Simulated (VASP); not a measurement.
## A VASP 6.6.1 single-point calculation on H3BrO

INCAR

```
ISIF = 2
EDIFF = 1E-7
ISMEAR = 0
PREC = Single
LASPH = .TRUE.
NELM = 120
LWAVE = .FALSE.
ENCUT = 520
NSW = 0
IBRION = -1
NBANDS = 16
GGA = PE
LCHARG = .FALSE.
SIGMA = 0.2
LREAL = .FALSE.
```

KPOINTS

```
KPOINTS created by Atomic Simulation Environment
0
Gamma
6 6 6
0 0 0
```

POSCAR

```
H  Br O
 1.0000000000000000
     3.2853180500999999   -2.5765183312000000    0.1448882263000000
     3.2853180500999999    2.5765183312000000    0.1448882263000000
    -1.4480935301000000    0.0000000000000000    3.8354469856000000
 H   Br  O
   3   1   1
Cartesian
  1.5447418161225370  0.0000000000000000  1.4559354146111667
  2.1516129211583261 -0.8305352290652620  2.7553894418901503
  2.1516129211583266  0.8305352290652619  2.7553894418901503
 -1.3444628951119972  0.0000000000000000  3.7707326875747000
  2.2505757808572557 -0.0000000000000001  2.1842773078882964
```

The recommended PBE PAW datasets give the neutral cell 16 valence electrons.

Command

```
mpirun -np 1 vasp_std
```

Q: Predict the outcome of this run.

A: It converged. Results: gap between bands v and c on the k mesh 4.31 eV; least direct gap on the k mesh 4.31 eV; pressure 1.7 GPa; largest force 0.45 eV/Å. Band v is the last that the valence electrons fill when counted band by band, and c is the next.

OSZICAR

```
N       E                     dE             d eps       ncg     rms          rms(c)
DAV:   1     0.641185324390E+02    0.64119E+02   -0.69595E+03  2176   0.845E+02
DAV:   2    -0.164933744295E+02   -0.80612E+02   -0.74919E+02  3032   0.182E+02
DAV:   3    -0.216014139878E+02   -0.51080E+01   -0.50910E+01  2712   0.453E+01
DAV:   4    -0.216358225919E+02   -0.34409E-01   -0.34406E-01  2744   0.443E+00
DAV:   5    -0.216360649715E+02   -0.24238E-03   -0.24238E-03  2760   0.350E-01    0.696E+00
DAV:   6    -0.206561665287E+02    0.97990E+00   -0.23200E+00  2312   0.122E+01    0.294E+00
DAV:   7    -0.206465145043E+02    0.96520E-02   -0.13278E-01  2640   0.259E+00    0.183E+00
DAV:   8    -0.206575837618E+02   -0.11069E-01   -0.28273E-02  2640   0.117E+00    0.351E-01
DAV:   9    -0.206590343568E+02   -0.14506E-02   -0.14208E-03  2936   0.344E-01    0.976E-02
DAV:  10    -0.206594236063E+02   -0.38925E-03   -0.43232E-04  2416   0.158E-01    0.409E-02
DAV:  11    -0.206594608724E+02   -0.37266E-04   -0.31476E-05  2928   0.456E-02    0.161E-02
DAV:  12    -0.206594772843E+02   -0.16412E-04   -0.21263E-05  2352   0.341E-02    0.383E-03
DAV:  13    -0.206594776149E+02   -0.33060E-06   -0.96715E-07  3136   0.860E-03    0.197E-03
DAV:  14    -0.206594776636E+02   -0.48717E-07   -0.12427E-07  1936   0.269E-03
   1 F= -.20659478E+02 E0= -.20659478E+02  d E =-.358415E-11
```

On sound settings PBE gives a gap of 4.31 eV on its mesh and a pressure of 1.7 GPa for the intended cell.

The VASP run behind this (5 atoms in its input) took 47 s of wall time on one MPI rank of Intel Xeon Platinum 8488C. The host was shared with other jobs.
